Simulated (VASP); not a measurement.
# TlIn (R-3m) in VASP: single point with PBEsol

Aim: the single point of TlIn with PBEsol.

Program: VASP 6.6.1. These are calculated values, not measurements. Logs are shortened: lines on timing, memory, paths and dates and some standing lists are left out, and cuts for length are marked.

**1. The cell of the first run**

The structure is trigonal, space group R-3m (No. 166). The conventional cell has a = 3.362 Å, b = 3.362 Å, c = 16.536 Å, α = 90.00°, β = 90.00°, γ = 120.00°. Within 4.4 Å of Tl (site symmetry -3m) lie 6 Tl at 3.36 Å and 6 In at 3.37 Å. Within 4.4 Å of In (site symmetry -3m) lie 6 In at 3.36 Å and 6 Tl at 3.37 Å.

**2. Single point, PBEsol**

File INCAR:

```
SYSTEM = TlIn
  ALGO = Fast
  EDIFF = 1E-7
  ENCUT = 520
  GGA = PS
  ISIF = 2
  ISMEAR = 0
  LASPH = .TRUE.
  LCHARG = .FALSE.
  LREAL = .FALSE.
  LWAVE = .FALSE.
  NBANDS = 20
  NELM = 100
  PREC = Accurate
  SIGMA = 0.1
```

File KPOINTS:

```
k-points
0
G
  15 15 15
  0 0 0
```

File POSCAR:

```
TlIn
1.0
    1.6810153785      0.9705346813      5.5118820512
   -1.6810153785      0.9705346813      5.5118820512
    0.0000000000     -1.9410693626      5.5118820512
Tl In
1 1
Direct
    0.5000000000      0.5000000000      0.5000000000
    0.0000000000      0.0000000000      0.0000000000
```

Potentials or basis: VASP PAW PBE potentials, release 64 (Tl_d, In_d).

The run is started by

```bash
$ cat potpaw_PBE.64/Tl_d/POTCAR potpaw_PBE.64/In_d/POTCAR > POTCAR
$ mpirun -np 1 vasp_std > vasp.out
```

OUTCAR:

```text
SYSTEM = TlIn
   EDIFF = 1E-7
   ENCUT = 520
   GGA = PS
   ISIF = 2
   ISMEAR = 0
   LASPH = .TRUE.
   LREAL = .FALSE.
   NELM = 100
   PREC = Accurate

 ion  position               nearest neighbor table
   1  0.500  0.500  0.500-   2 3.37   2 3.37   2 3.37   2 3.37   2 3.37   2 3.37
   2  0.000  0.000  0.000-   1 3.37   1 3.37   1 3.37   1 3.37   1 3.37   1 3.37

  LATTYP: Found a trigonal (rhomboedric) cell.
 ALAT       =     5.8436798352
 COS(alpha) =     0.8344990308

  Lattice vectors:

 A1 = (   1.6810153785,   0.9705346813,   5.5118820512)
 A2 = (  -1.6810153785,   0.9705346813,   5.5118820512)
 A3 = (   0.0000000000,  -1.9410693626,   5.5118820512)

Analysis of symmetry for initial positions (statically):
=====================================================================
 Subroutine PRICEL returns:
 Original cell was already a primitive cell.

 Routine SETGRP: Setting up the symmetry group for a
 trigonal (rhombohedral) supercell.

 Subroutine GETGRP returns: Found 12 space group operations
 (whereof 12 operations were pure point group operations)
 out of a pool of 12 trial point group operations.

The static configuration has the point symmetry D_3d.

Analysis of symmetry for dynamics (positions and initial velocities):
=====================================================================
 Subroutine PRICEL returns:
 Original cell was already a primitive cell.

 Routine SETGRP: Setting up the symmetry group for a
 trigonal (rhombohedral) supercell.

 Subroutine GETGRP returns: Found 12 space group operations
 (whereof 12 operations were pure point group operations)
 out of a pool of 12 trial point group operations.

The dynamic configuration has the point symmetry D_3d.

 Subroutine INISYM returns: Found 12 space group operations
 (whereof 12 operations are pure point group operations),
 and found     1 'primitive' translations

----------------------------------------------------------------------------------------

                                     Primitive cell

  volume of cell :      53.9553

  direct lattice vectors                    reciprocal lattice vectors
     1.681015378  0.970534681  5.511882051     0.297439278  0.171726647  0.060475411
    -1.681015378  0.970534681  5.511882051    -0.297439278  0.171726647  0.060475411
     0.000000000 -1.941069363  5.511882051     0.000000000 -0.343453294  0.060475411

  length of vectors
     5.843679835  5.843679835  5.843679835     0.348736922  0.348736922  0.348736922

  position of ions in fractional coordinates (direct lattice)
     0.500000000  0.500000000  0.500000000
     0.000000000  0.000000000  0.000000000

  ion indices of the primitive-cell ions
   primitive index   ion index
                 1           1
                 2           2

----------------------------------------------------------------------------------------

 KPOINTS: k-points

Automatic generation of k-mesh.
 Grid dimensions read from file:
 generate k-points for:   15   15   15

 Generating k-lattice:

  Cartesian coordinates                     Fractional coordinates (reciprocal lattice)
     0.019829285  0.011448443  0.004031694     0.066666667  0.000000000 -0.000000000
    -0.019829285  0.011448443  0.004031694     0.000000000  0.066666667 -0.000000000
     0.000000000 -0.022896886  0.004031694    -0.000000000 -0.000000000  0.066666667

  Length of vectors
     0.023249128  0.023249128  0.023249128

  Shift w.r.t. Gamma in fractional coordinates (k-lattice)
     0.000000000  0.000000000  0.000000000

 Subroutine IBZKPT returns following result:
 ===========================================

 Found    344 irreducible k-points:

 Following reciprocal coordinates:
            Coordinates               Weight
  0.000000  0.000000  0.000000      1.000000
  0.066667 -0.000000  0.000000      6.000000
  0.133333 -0.000000 -0.000000      6.000000
  0.200000 -0.000000 -0.000000      6.000000
  0.266667 -0.000000 -0.000000      6.000000
  0.333333 -0.000000  0.000000      6.000000
[... 16 lines left out ...]
  0.133333  0.133333  0.000000      6.000000
  0.200000  0.133333 -0.000000     12.000000
 [... further k-points ...]
   k-points           NKPTS =    344   k-points in BZ     NKDIM =    344   number of bands    NBANDS=     20
   number of dos      NEDOS =    301   number of ions     NIONS =      2
   total plane-waves  NPLWV = 110592
   dimension x,y,z NGX =    48 NGY =   48 NGZ =   48
   dimension x,y,z NGXF=    96 NGYF=   96 NGZF=   96
   ions per type =               1   1
   NGX,Y,Z   is equivalent  to a cutoff of  13.66, 13.66, 13.66 a.u.
   NGXF,Y,Z  is equivalent  to a cutoff of  27.31, 27.31, 27.31 a.u.
 SYSTEM =  TlIn
   PREC   = accura    normal or accurate (medium, high low for compatibility)
   ISTART =      0    job   : 0-new  1-cont  2-samecut
   ICHARG =      2    charge: 1-file 2-atom 10-const
   ISPIN  =      1    spin polarized calculation?
   LNONCOLLINEAR =      F non collinear calculations
   LSORBIT =      F    spin-orbit coupling
   LASPH  =      T    aspherical Exc in radial PAW
   ENCUT  =  520.0 eV  38.22 Ry    6.18 a.u.  10.87 10.87 10.87*2*pi/ulx,y,z
   NELM   =    100;   NELMIN=  2; NELMDL= -5     # of ELM steps
   EDIFF  = 0.1E-06   stopping-criterion for ELM
   LREAL  =      F    real-space projection
   EDIFFG = 0.1E-05   stopping-criterion for IOM
   NSW    =      0    number of steps for IOM
   IBRION =     -1    ionic relax: 0-MD 1-quasi-New 2-CG
   NFREE  =      0    steps in history (QN), initial steepest desc. (CG)
   ISIF   =      2    stress and relaxation
   ISYM   =      2    0-nonsym 1-usesym 2-fastsym
   POTIM  = 0.5000    time-step for ionic-motion
   TEBEG  =    0.0;   TEEND  =   0.0 temperature during run
   PSTRESS=    0.0 pullay stress
   NELECT =      26.0000    total number of electrons
   NUPDOWN=      -1.0000    fix difference up-down
   EMIN   =  10.00;   EMAX   =-10.00  energy-range for DOS
   EFERMI =   0.00;   METHOD = LEGACY
   ISMEAR =     0;   SIGMA  =   0.10  broadening in eV -4-tet -1-fermi 0-gaus
   EFERMI_NEDOS =   21; number of points for ismear=-14 and -15
   IALGO  =     68    algorithm
   IMIX   =      4    mixing-type and parameters
     AMIX     =   0.40;   BMIX     =  1.00
     AMIX_MAG =   1.60;   BMIX_MAG =  1.00
  volume/ion in A,a.u.               =      26.98       182.05
  Fermi-wavevector in a.u.,A,eV,Ry     =   1.283477  2.425419 22.413045  1.647312
  Thomas-Fermi vector in A             =   2.415727
   LORBIT       =      0    0 simple, 1 ext, 2 COOP (PROOUT), +10 PAW based schemes
   GGA     = PS    functional components
   LHFCALC =     F    Hartree Fock is set to
   AEXX    =    0.0000 exact exchange contribution
   IVDW    =     0    specifies the selected vdW correction
   LEPSILON=     F    determine dielectric tensor
   LRPA    =     F    only Hartree local field effects (RPA)
 non-spin polarized calculation
 RMM-DIIS sequential band-by-band and
 Gauss-broadening in eV      SIGMA  =   0.10
  energy-cutoff  :      520.00
  volume of cell :       53.96
 maximum number of plane-waves:      1477
 NGX is ok and might be reduce to    48
   NGX = 21   NGY = 21   NGZ = 21

 number of electron      25.9999999 magnetization

 Free energy of the ion-electron system (eV)
  ---------------------------------------------------
  ext. energy  EPLUGINS =         0.00000000
  ---------------------------------------------------
  free energy    TOTEN  =        -5.58599045 eV

  energy without entropy =       -5.58260056  energy(sigma->0) =       -5.58429551

 E-fermi :   6.9873     XC(G=0): -10.4613

 val. band max:        6.9848164820   @ k =   0.4667   0.4667   0.1333
 cond. band min:       6.9975412271   @ k =  -0.4000   0.4667   0.2000
 fundamental gap:      0.0127247451
 Fermi energy:         6.9872952367

 k-point     1 :       0.0000    0.0000    0.0000
  band No.  band energies     occupation
      1      -7.5617      2.00000
      2      -7.4806      2.00000
      3      -7.4806      2.00000
      4      -7.3344      2.00000
      5      -7.3344      2.00000
      6      -4.7227      2.00000
[... 12 lines left out ...]
     19      17.6840      0.00000
     20      18.2632      0.00000

 k-point     2 :       0.0667   -0.0000    0.0000
  band No.  band energies     occupation
      1      -7.5539      2.00000
      2      -7.4831      2.00000
      3      -7.4690      2.00000
      4      -7.3420      2.00000
      5      -7.3358      2.00000
      6      -4.7034      2.00000
[... 12 lines left out ...]
     19      17.3963      0.00000
     20      18.0827      0.00000

 k-point     3 :       0.1333   -0.0000   -0.0000
  band No.  band energies     occupation
      1      -7.5388      2.00000
      2      -7.4834      2.00000
      3      -7.4358      2.00000
      4      -7.3632      2.00000
      5      -7.3397      2.00000
      6      -4.6640      2.00000
[... 12 lines left out ...]
     19      16.9423      0.00000
     20      18.0750      0.00000

 k-point     4 :       0.2000   -0.0000   -0.0000
  band No.  band energies     occupation
      1      -7.5418      2.00000
      2      -7.4595      2.00000
      3      -7.3941      2.00000
      4      -7.3867      2.00000
      5      -7.3451      2.00000
      6      -4.6662      2.00000
[... 12 lines left out ...]
     19      16.3552      0.00000
     20      18.1487      0.00000

 k-point     5 :       0.2667   -0.0000   -0.0000
  band No.  band energies     occupation
      1      -7.5609      2.00000
      2      -7.4297      2.00000
      3      -7.4171      2.00000
      4      -7.3532      2.00000
      5      -7.3276      2.00000
      6      -4.7119      2.00000
[... 12 lines left out ...]
     19      15.9202      0.00000
     20      17.4642      0.00000

 k-point     6 :       0.3333   -0.0000    0.0000
  band No.  band energies     occupation
      1      -7.5824      2.00000
      2      -7.4622      2.00000
      3      -7.3754      2.00000
      4      -7.3589      2.00000
      5      -7.2724      2.00000
      6      -4.7647      2.00000
[... 12 lines left out ...]
     19      15.5860      0.00000
     20      16.7176      0.00000

 k-point     7 :       0.4000    0.0000    0.0000
  band No.  band energies     occupation
      1      -7.6001      2.00000
      2      -7.4874      2.00000
      3      -7.3638      2.00000
      4      -7.3425      2.00000
      5      -7.2283      2.00000
      6      -4.8079      2.00000
[... 12 lines left out ...]
     19      15.3507      0.00000
     20      16.3461      0.00000
[... 277 lines left out ...]
 k-point    20 :      -0.2000    0.0667   -0.0000
  band No.  band energies     occupation
      1      -7.5389      2.00000
      2      -7.4524      2.00000
      3      -7.4132      2.00000
      4      -7.3568      2.00000
      5      -7.3449      2.00000
      6      -4.6616      2.00000
[... 12 lines left out ...]
     19      16.9559      0.00000
     20      18.4840      0.00000

 k-point    21 :      -0.1333    0.0667    0.0000
  band No.  band energies     occupation
      1      -7.5266      2.00000
      2      -7.4866      2.00000
      3      -7.4022      2.00000
      4      -7.3812      2.00000
      5      -7.3449      2.00000
      6      -4.6340      2.00000
[... 12 lines left out ...]
     19      17.6493      0.00000
     20      18.5521      0.00000

 k-point    22 :      -0.0667    0.0667    0.0000
  band No.  band energies     occupation
      1      -7.5403      2.00000
      2      -7.4884      2.00000
      3      -7.4451      2.00000
      4      -7.3559      2.00000
      5      -7.3392      2.00000
      6      -4.6701      2.00000
[... 12 lines left out ...]
     19      17.7203      0.00000
     20      18.3495      0.00000

 k-point    23 :       0.1333    0.1333    0.0000
  band No.  band energies     occupation
      1      -7.5381      2.00000
      2      -7.4840      2.00000
      3      -7.4357      2.00000
      4      -7.3625      2.00000
      5      -7.3408      2.00000
      6      -4.6626      2.00000
[... 12 lines left out ...]
     19      17.1253      0.00000
     20      18.0988      0.00000

 k-point    24 :       0.2000    0.1333   -0.0000
  band No.  band energies     occupation
      1      -7.5257      2.00000
      2      -7.4873      2.00000
      3      -7.4020      2.00000
      4      -7.3814      2.00000
      5      -7.3454      2.00000
      6      -4.6319      2.00000
[... 12 lines left out ...]
     19      17.2016      0.00000
     20      18.5321      0.00000

 [... further k-points ...]

------------------------ aborting loop because EDIFF is reached ----------------------------------------

  FORCE on cell =-STRESS in cart. coord.  units (eV):
  Direction    XX          YY          ZZ          XY          YZ          ZX
  --------------------------------------------------------------------------------------
  -------------------------------------------------------------------------------------
  Total       -0.0057431     -0.0057431      0.0048445      0.0000000     -0.0000000      0.0000000
  in kB       -0.1705385     -0.1705385      0.1438561      0.0000000     -0.0000000      0.0000000
  external PRESSURE =      -0.0657403 kB  Pullay stress =       0.0000000 kB

 VOLUME and BASIS-vectors are now :
 -----------------------------------------------------------------------------
  energy-cutoff  :      520.00
  volume of cell :       53.96
      direct lattice vectors                 reciprocal lattice vectors
     1.681015378  0.970534681  5.511882051     0.297439278  0.171726647  0.060475411
    -1.681015378  0.970534681  5.511882051    -0.297439278  0.171726647  0.060475411
     0.000000000 -1.941069363  5.511882051     0.000000000 -0.343453294  0.060475411

 POSITION                                       TOTAL-FORCE (eV/Angst)
 -----------------------------------------------------------------------------------
      0.00000      0.00000      8.26782        -0.000000      0.000000      0.000000
      0.00000      0.00000      0.00000         0.000000     -0.000000     -0.000000
 -----------------------------------------------------------------------------------
    total drift:                                0.000000      0.000000     -0.000000

  FREE ENERGIE OF THE ION-ELECTRON SYSTEM (eV)
  ---------------------------------------------------
  free  energy   TOTEN  =        -5.5859904508 eV

  energy  without entropy=       -5.5826005593  energy(sigma->0) =       -5.58429551
```

Run time: 12 min. Hardware: 1 thread of Intel Xeon Platinum 8488C (Sapphire Rapids), shared host; peak memory 0.6 GiB.

Results:

- Free energy: -5.5860 eV
- Pressure: 0.0 GPa
- Band gap on the k mesh: zero (bands 13 and 14 overlap by 5.17 eV)

Caveat: the PAW data sets were made with another functional, which shifts forces and pressure a little; spin-orbit coupling is left out, which moves the levels of the heavy elements.
